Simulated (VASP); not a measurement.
# Ta2O5 (Pmm2) in VASP: a series of runs

Ta2O5 is run at these levels: PBEsol; tasks: single point.

Program: VASP 6.6.1. These are calculated values, not measurements. Logs are shortened: lines on timing, memory, paths and dates and some standing lists are left out, and cuts for length are marked.

## Step 1: The cell of the first run

It takes space group Pmm2 (No. 25, orthorhombic). The conventional cell has a = 3.670 Å, b = 3.859 Å, c = 6.433 Å, α = 90.00°, β = 90.00°, γ = 90.00°. Within 2.6 Å of Ta (site symmetry mm2) lie 6 O at 1.93 to 2.20 Å. Ta (site symmetry mm2) has 6 O at 1.86 to 2.12 Å within 2.5 Å. Within 2.6 Å of O (site symmetry mm2) lie 2 Ta at 1.93 Å. Within 2.9 Å of O (site symmetry mm2) lie 3 Ta at 2.12 to 2.14 Å and 9 O at 2.31 to 2.89 Å. Within 2.9 Å of O (site symmetry mm2) lie 2 Ta at 1.93 Å and 8 O at 2.68 to 2.88 Å. Within 2.5 Å of O (site symmetry mm2) lie 2 Ta at 1.86 Å. O (site symmetry mm2) has 3 Ta at 2.01 to 2.20 Å and 9 O at 2.31 to 2.93 Å within 3.0 Å.

## Step 2: Single point, PBEsol (atoms displaced along a vibrational mode)

Contents of INCAR:

```
SYSTEM = Ta2O5
ALGO = Normal
EDIFF = 1E-6
ENCUT = 520
GGA = PS
ISIF = 2
ISMEAR = 0
LASPH = .TRUE.
LCHARG = .TRUE.
LELF = .TRUE.
LREAL = .FALSE.
LVHAR = .TRUE.
LWAVE = .FALSE.
NBANDS = 35
NELM = 80
PREC = Accurate
SIGMA = 0.03
```

Contents of KPOINTS:

```
k-points
0
G
  10 10 6
  0 0 0
```

Contents of POSCAR:

```
Ta2O5
1.0
    3.6699850903      0.0000000000      0.0000000000
    0.0000000000      3.8590866944      0.0000000000
    0.0000000000      0.0000000000      6.4334823743
Ta O
2 5
Direct
    0.5000000000      0.0000000000      0.5021787905
    0.0000000000      0.0000000000      0.0024140296
    0.5000000000      0.5000000000      0.4966906459
    0.0000000000      0.0000000000      0.6728737195
    0.0000000000      0.5000000000      0.0045309995
    0.5000000000      0.0000000000     -0.0404135715
    0.0000000000      0.0000000000      0.3143736443
```

Potentials or basis: VASP PAW PBE potentials, release 64 (Ta_pv, O).

The run is started by

```sh
> cat potpaw_PBE.64/Ta_pv/POTCAR potpaw_PBE.64/O/POTCAR > POTCAR
> mpirun -np 1 vasp_std > vasp.out
```

OUTCAR:

```text
SYSTEM = Ta2O5
   EDIFF = 1E-6
   ENCUT = 520
   GGA = PS
   ISIF = 2
   ISMEAR = 0
   LASPH = .TRUE.
   LREAL = .FALSE.
   NELM = 80
   PREC = Accurate

 ion  position               nearest neighbor table
   1  0.500  0.000  0.502-   3 1.93   3 1.93   4 2.14   4 2.14   7 2.20   7 2.20
   2  0.000  0.000  0.002-   6 1.86   6 1.86   5 1.93   5 1.93   7 2.01   4 2.12
   3  0.500  0.500  0.497-   1 1.93   1 1.93
   4  0.000  0.000  0.673-   2 2.12   1 2.14   1 2.14
   5  0.000  0.500  0.005-   2 1.93   2 1.93
   6  0.500  0.000  0.960-   2 1.86   2 1.86
   7  0.000  0.000  0.314-   2 2.01   1 2.20   1 2.20

  LATTYP: Found a simple orthorhombic cell.
 ALAT       =     3.6699850903
 B/A-ratio  =     1.0515265320
 C/A-ratio  =     1.7529995943

  Lattice vectors:

 A1 = (   3.6699850903,   0.0000000000,   0.0000000000)
 A2 = (   0.0000000000,   3.8590866944,   0.0000000000)
 A3 = (   0.0000000000,   0.0000000000,   6.4334823743)

Analysis of symmetry for initial positions (statically):
=====================================================================
 Subroutine PRICEL returns:
 Original cell was already a primitive cell.

 Routine SETGRP: Setting up the symmetry group for a
 simple orthorhombic supercell.

 Subroutine GETGRP returns: Found  4 space group operations
 (whereof  4 operations were pure point group operations)
 out of a pool of  8 trial point group operations.

The static configuration has the point symmetry C_2v.

Analysis of symmetry for dynamics (positions and initial velocities):
=====================================================================
 Subroutine PRICEL returns:
 Original cell was already a primitive cell.

 Routine SETGRP: Setting up the symmetry group for a
 simple orthorhombic supercell.

 Subroutine GETGRP returns: Found  4 space group operations
 (whereof  4 operations were pure point group operations)
 out of a pool of  8 trial point group operations.

The dynamic configuration has the point symmetry C_2v.

 Subroutine INISYM returns: Found  4 space group operations
 (whereof  4 operations are pure point group operations),
 and found     1 'primitive' translations

----------------------------------------------------------------------------------------

                                     Primitive cell

  volume of cell :      91.1161

  direct lattice vectors                    reciprocal lattice vectors
     3.669985090  0.000000000  0.000000000     0.272480671  0.000000000  0.000000000
     0.000000000  3.859086694  0.000000000     0.000000000  0.259128669  0.000000000
     0.000000000  0.000000000  6.433482374     0.000000000  0.000000000  0.155436814

  length of vectors
     3.669985090  3.859086694  6.433482374     0.272480671  0.259128669  0.155436814

  position of ions in fractional coordinates (direct lattice)
     0.500000000  0.000000000  0.502178790
     0.000000000  0.000000000  0.002414030
     0.500000000  0.500000000  0.496690646
     0.000000000  0.000000000  0.672873719
     0.000000000  0.500000000  0.004530999
     0.500000000  0.000000000  0.959586429
     0.000000000  0.000000000  0.314373644

  ion indices of the primitive-cell ions
   primitive index   ion index
                 1           1
                 2           2
                 3           3
                 4           4
                 5           5
                 6           6
                 7           7

----------------------------------------------------------------------------------------

 KPOINTS: k-points

Automatic generation of k-mesh.
 Grid dimensions read from file:
 generate k-points for:   10   10    6

 Generating k-lattice:

  Cartesian coordinates                     Fractional coordinates (reciprocal lattice)
     0.027248067  0.000000000  0.000000000     0.100000000  0.000000000  0.000000000
     0.000000000  0.025912867  0.000000000     0.000000000  0.100000000  0.000000000
     0.000000000  0.000000000  0.025906136     0.000000000  0.000000000  0.166666667

  Length of vectors
     0.027248067  0.025912867  0.025906136

  Shift w.r.t. Gamma in fractional coordinates (k-lattice)
     0.000000000  0.000000000  0.000000000

 Subroutine IBZKPT returns following result:
 ===========================================

 Found    144 irreducible k-points:

 Following reciprocal coordinates:
            Coordinates               Weight
  0.000000  0.000000  0.000000      1.000000
  0.100000  0.000000  0.000000      2.000000
  0.200000  0.000000  0.000000      2.000000
  0.300000  0.000000  0.000000      2.000000
  0.400000  0.000000  0.000000      2.000000
  0.500000  0.000000  0.000000      1.000000
[... 16 lines left out ...]
  0.400000  0.300000  0.000000      4.000000
  0.500000  0.300000  0.000000      2.000000
 [... further k-points ...]
   k-points           NKPTS =    144   k-points in BZ     NKDIM =    144   number of bands    NBANDS=     35
   number of dos      NEDOS =    301   number of ions     NIONS =      7
   total plane-waves  NPLWV =  40320
   dimension x,y,z NGX =    28 NGY =   30 NGZ =   48
   dimension x,y,z NGXF=    56 NGYF=   60 NGZF=   96
   ions per type =               2   5
   NGX,Y,Z   is equivalent  to a cutoff of  12.68, 12.92, 12.40 a.u.
   NGXF,Y,Z  is equivalent  to a cutoff of  25.37, 25.85, 24.81 a.u.
 SYSTEM =  Ta2O5
   PREC   = accura    normal or accurate (medium, high low for compatibility)
   ISTART =      0    job   : 0-new  1-cont  2-samecut
   ICHARG =      2    charge: 1-file 2-atom 10-const
   ISPIN  =      1    spin polarized calculation?
   LNONCOLLINEAR =      F non collinear calculations
   LSORBIT =      F    spin-orbit coupling
   LASPH  =      T    aspherical Exc in radial PAW
   ENCUT  =  520.0 eV  38.22 Ry    6.18 a.u.   6.82  7.18 11.96*2*pi/ulx,y,z
   NELM   =     80;   NELMIN=  2; NELMDL= -5     # of ELM steps
   EDIFF  = 0.1E-05   stopping-criterion for ELM
   LREAL  =      F    real-space projection
   EDIFFG = 0.1E-04   stopping-criterion for IOM
   NSW    =      0    number of steps for IOM
   IBRION =     -1    ionic relax: 0-MD 1-quasi-New 2-CG
   NFREE  =      0    steps in history (QN), initial steepest desc. (CG)
   ISIF   =      2    stress and relaxation
   ISYM   =      2    0-nonsym 1-usesym 2-fastsym
   POTIM  = 0.5000    time-step for ionic-motion
   TEBEG  =    0.0;   TEEND  =   0.0 temperature during run
   PSTRESS=    0.0 pullay stress
   NELECT =      52.0000    total number of electrons
   NUPDOWN=      -1.0000    fix difference up-down
   EMIN   =  10.00;   EMAX   =-10.00  energy-range for DOS
   EFERMI =   0.00;   METHOD = LEGACY
   ISMEAR =     0;   SIGMA  =   0.03  broadening in eV -4-tet -1-fermi 0-gaus
   EFERMI_NEDOS =   21; number of points for ismear=-14 and -15
   IALGO  =     38    algorithm
   IMIX   =      4    mixing-type and parameters
     AMIX     =   0.40;   BMIX     =  1.00
     AMIX_MAG =   1.60;   BMIX_MAG =  1.00
  volume/ion in A,a.u.               =      13.02        87.84
  Fermi-wavevector in a.u.,A,eV,Ry     =   1.357931  2.566117 25.088816  1.843976
  Thomas-Fermi vector in A             =   2.484807
   LORBIT       =      0    0 simple, 1 ext, 2 COOP (PROOUT), +10 PAW based schemes
   GGA     = PS    functional components
   LHFCALC =     F    Hartree Fock is set to
   AEXX    =    0.0000 exact exchange contribution
   IVDW    =     0    specifies the selected vdW correction
   LEPSILON=     F    determine dielectric tensor
   LRPA    =     F    only Hartree local field effects (RPA)
 non-spin polarized calculation
 Gauss-broadening in eV      SIGMA  =   0.03
  energy-cutoff  :      520.00
  volume of cell :       91.12
 maximum number of plane-waves:      2486
 NGX is ok and might be reduce to    28
   NGX = 13   NGY = 15   NGZ = 23

 number of electron      52.0000015 magnetization

 Free energy of the ion-electron system (eV)
  ---------------------------------------------------
  ext. energy  EPLUGINS =         0.00000000
  ---------------------------------------------------
  free energy    TOTEN  =       -69.12915990 eV

  energy without entropy =      -69.12915990  energy(sigma->0) =      -69.12915990

 E-fermi :   2.2559     XC(G=0): -10.6754

 val. band max:        2.1053244349   @ k =   0.5000   0.5000   0.0000
 cond. band min:       2.6727185105   @ k =   0.5000   0.0000   0.0000
 fundamental gap:      0.5673940756
 Fermi energy:         2.2558819374

 k-point     1 :       0.0000    0.0000    0.0000
  band No.  band energies     occupation
      1     -34.2731      2.00000
      2     -33.9961      2.00000
      3     -33.8715      2.00000
      4     -32.2855      2.00000
      5     -32.1537      2.00000
      6     -31.9424      2.00000
[... 27 lines left out ...]
     34       8.3838      0.00000
     35       8.8964      0.00000

 k-point     2 :       0.1000    0.0000    0.0000
  band No.  band energies     occupation
      1     -34.2712      2.00000
      2     -33.9956      2.00000
      3     -33.8826      2.00000
      4     -32.3097      2.00000
      5     -32.1527      2.00000
      6     -31.9414      2.00000
[... 27 lines left out ...]
     34       8.3959      0.00000
     35       8.5498      0.00000

 k-point     3 :       0.2000    0.0000    0.0000
  band No.  band energies     occupation
      1     -34.2664      2.00000
      2     -33.9944      2.00000
      3     -33.9115      2.00000
      4     -32.3718      2.00000
      5     -32.1501      2.00000
      6     -31.9388      2.00000
[... 27 lines left out ...]
     34       7.7554      0.00000
     35       8.6194      0.00000
[... 723 lines left out ...]
 k-point    23 :       0.4000    0.3000    0.0000
  band No.  band energies     occupation
      1     -34.2523      2.00000
      2     -34.0693      2.00000
      3     -33.9719      2.00000
      4     -32.5022      2.00000
      5     -32.1415      2.00000
      6     -32.0182      2.00000
[... 27 lines left out ...]
     34       9.6150      0.00000
     35      10.5710      0.00000

 k-point    24 :       0.5000    0.3000    0.0000
  band No.  band energies     occupation
      1     -34.2505      2.00000
      2     -34.0687      2.00000
      3     -33.9827      2.00000
      4     -32.5245      2.00000
      5     -32.1407      2.00000
      6     -32.0171      2.00000
[... 27 lines left out ...]
     34      10.1294      0.00000
     35      10.2074      0.00000

 [... further k-points ...]

------------------------ aborting loop because EDIFF is reached ----------------------------------------

  FORCE on cell =-STRESS in cart. coord.  units (eV):
  Direction    XX          YY          ZZ          XY          YZ          ZX
  --------------------------------------------------------------------------------------
  -------------------------------------------------------------------------------------
  Total       -3.5809989      0.4164047      0.3888851      0.0000000      0.0000000      0.0000000
  in kB      -62.9679877      7.3220251      6.8381229      0.0000000      0.0000000      0.0000000
  external PRESSURE =     -16.2692799 kB  Pullay stress =       0.0000000 kB

 VOLUME and BASIS-vectors are now :
 -----------------------------------------------------------------------------
  energy-cutoff  :      520.00
  volume of cell :       91.12
      direct lattice vectors                 reciprocal lattice vectors
     3.669985090  0.000000000  0.000000000     0.272480671  0.000000000  0.000000000
     0.000000000  3.859086694  0.000000000     0.000000000  0.259128669  0.000000000
     0.000000000  0.000000000  6.433482374     0.000000000  0.000000000  0.155436814

 POSITION                                       TOTAL-FORCE (eV/Angst)
 -----------------------------------------------------------------------------------
      1.83499      0.00000      3.23076         0.000000      0.000000      1.443625
      0.00000      0.00000      0.01553         0.000000      0.000000      0.353955
      1.83499      1.92954      3.19545         0.000000      0.000000     -0.200656
      0.00000      0.00000      4.32892         0.000000      0.000000     -0.404787
      0.00000      1.92954      0.02915         0.000000      0.000000      0.202641
      1.83499      0.00000      6.17348         0.000000      0.000000     -1.172232
      0.00000      0.00000      2.02252         0.000000      0.000000     -0.222546
 -----------------------------------------------------------------------------------
    total drift:                                0.000000     -0.000000     -0.000189

  FREE ENERGIE OF THE ION-ELECTRON SYSTEM (eV)
  ---------------------------------------------------
  free  energy   TOTEN  =       -69.1291598972 eV

  energy  without entropy=      -69.1291598972  energy(sigma->0) =      -69.12915990
```

Wall time 3.4 min (1 thread of Intel Xeon 6975P-C (Granite Rapids), shared host); peak memory 0.45 GiB.

What came out:

```yaml
Free_energy: -69.1292 eV
Pressure: -1.6 GPa
Largest_force: 1.444 eV/Å
Band_gap_on_the_k_mesh: 0.57 eV (least direct gap 0.81 eV)
```

Forces on the atoms (eV/Å):
```
Ta   0.000  0.000  1.444
Ta   0.000  0.000  0.354
O    0.000  0.000 -0.201
O    0.000  0.000 -0.405
O    0.000  0.000  0.203
O    0.000  0.000 -1.172
O    0.000  0.000 -0.223
```

Stress tensor (GPa, compression positive):
```
-6.30  0.00  0.00
 0.00  0.73  0.00
 0.00  0.00  0.68
```

Levels at points of the mesh, in eV from the valence-band top:
```tsv
k point	band 24	band 25	band 26	band 27	band 28	band 29
(0.00, 0.00, 0.00)	-0.89	-0.87	-0.79	0.67	1.10	1.48
(0.50, 0.00, 0.00)	-1.59	-1.19	-1.16	0.57	0.74	2.66
(0.00, 0.50, 0.00)	-2.22	-1.24	-0.67	0.89	3.33	4.18
(0.50, 0.50, 0.00)	-1.35	-0.84	0.00	0.81	3.71	3.79
(0.00, 0.00, 0.50)	-1.32	-0.84	-0.82	1.12	1.38	1.79
(0.50, 0.00, 0.50)	-1.50	-1.19	-1.00	0.63	1.15	1.69
(0.00, 0.50, 0.50)	-2.11	-1.47	-1.30	1.56	3.87	4.18
(0.50, 0.50, 0.50)	-2.13	-0.73	-0.01	1.23	3.50	3.82
```

Caveat: the cell differs from its parent crystal (atoms displaced along a vibrational mode); the stress differs along the axes, from -6 to 1 GPa; the PAW data sets were made with another functional, which shifts forces and pressure a little; spin-orbit coupling is left out, which moves the levels of the heavy elements. A k mesh can miss the band edges.

## Step 3: Single point, PBEsol (atoms displaced along a vibrational mode)

Contents of INCAR:

```
SYSTEM = Ta2O5
  PREC = Accurate
  ENCUT = 520
  EDIFF = 1E-7
  ISMEAR = 0
  SIGMA = 0.03
  LREAL = .FALSE.
  LASPH = .TRUE.
  NELM = 60
  ALGO = Normal
  ISIF = 2
  LWAVE = .FALSE.
  LCHARG = .FALSE.
  GGA = PS
  NBANDS = 35
```

Contents of KPOINTS:

```
regular mesh
0
G
  10 10 6
  0 0 0
```

Contents of POSCAR:

```
Ta2O5
1.0
    3.6699850903      0.0000000000      0.0000000000
    0.0000000000      3.8590866944      0.0000000000
    0.0000000000      0.0000000000      6.4334823743
Ta O
2 5
Direct
    0.5000000000      0.0000000000      0.4983659071
    0.0000000000      0.0000000000     -0.0018105222
    0.5000000000      0.5000000000      0.5024820156
    0.0000000000      0.0000000000      0.6840322762
    0.0000000000      0.5000000000     -0.0033982496
    0.5000000000      0.0000000000      0.0303101786
    0.0000000000      0.0000000000      0.3255322010
```

Potentials or basis: VASP PAW PBE potentials, release 64 (Ta_pv, O).

The run is started by

```sh
> cat potpaw_PBE.64/Ta_pv/POTCAR potpaw_PBE.64/O/POTCAR > POTCAR
> mpirun -np 1 vasp_std > vasp.out
```

Run time: 3.7 min. Hardware: 1 thread of Intel Xeon 6975P-C (Granite Rapids), shared host; peak memory 0.45 GiB.

It converged, with:

| Item | Value |
| --- | --- |
| Free energy | -69.0385 eV |
| Pressure | -0.7 GPa |
| Largest force | 1.157 eV/Å |
| Band gap on the k mesh | 0.45 eV (least direct gap 0.67 eV) |

Forces on the atoms (eV/Å):
```
Ta   0.000  0.000 -1.080
Ta   0.000  0.000 -0.547
O    0.000  0.000  0.149
O    0.000  0.000  0.187
O    0.000  0.000 -0.169
O    0.000  0.000  1.157
O    0.000  0.000  0.304
```

Stress tensor (GPa, compression positive):
```
-3.67  0.00  0.00
 0.00  0.95  0.00
 0.00  0.00  0.68
```

Levels at points of the mesh, in eV from the valence-band top:
```csv
k point,band 23,band 24,band 25,band 26,band 27,band 28,band 29,band 30
"(0.00, 0.00, 0.00)",-1.61,-0.94,-0.86,-0.82,0.55,1.00,1.38,2.33
"(0.50, 0.00, 0.00)",-1.98,-1.63,-1.22,-1.21,0.45,0.61,2.54,3.38
"(0.00, 0.50, 0.00)",-2.35,-2.17,-1.32,-0.75,0.79,2.88,4.07,4.09
"(0.50, 0.50, 0.00)",-2.17,-1.45,-0.91,0.00,0.67,3.61,3.68,4.56
"(0.00, 0.00, 0.50)",-2.04,-1.36,-0.85,-0.82,1.01,1.25,1.68,2.31
"(0.50, 0.00, 0.50)",-2.11,-1.55,-1.24,-1.05,0.50,0.99,1.60,3.31
"(0.00, 0.50, 0.50)",-2.54,-2.02,-1.55,-1.40,1.44,3.45,4.07,4.11
"(0.50, 0.50, 0.50)",-3.28,-2.23,-0.82,-0.01,1.08,3.40,3.72,4.48
```

Caveat: the cell differs from its parent crystal (atoms displaced along a vibrational mode); the PAW data sets were made with another functional, which shifts forces and pressure a little; spin-orbit coupling is left out, which moves the levels of the heavy elements. A k mesh can miss the band edges.
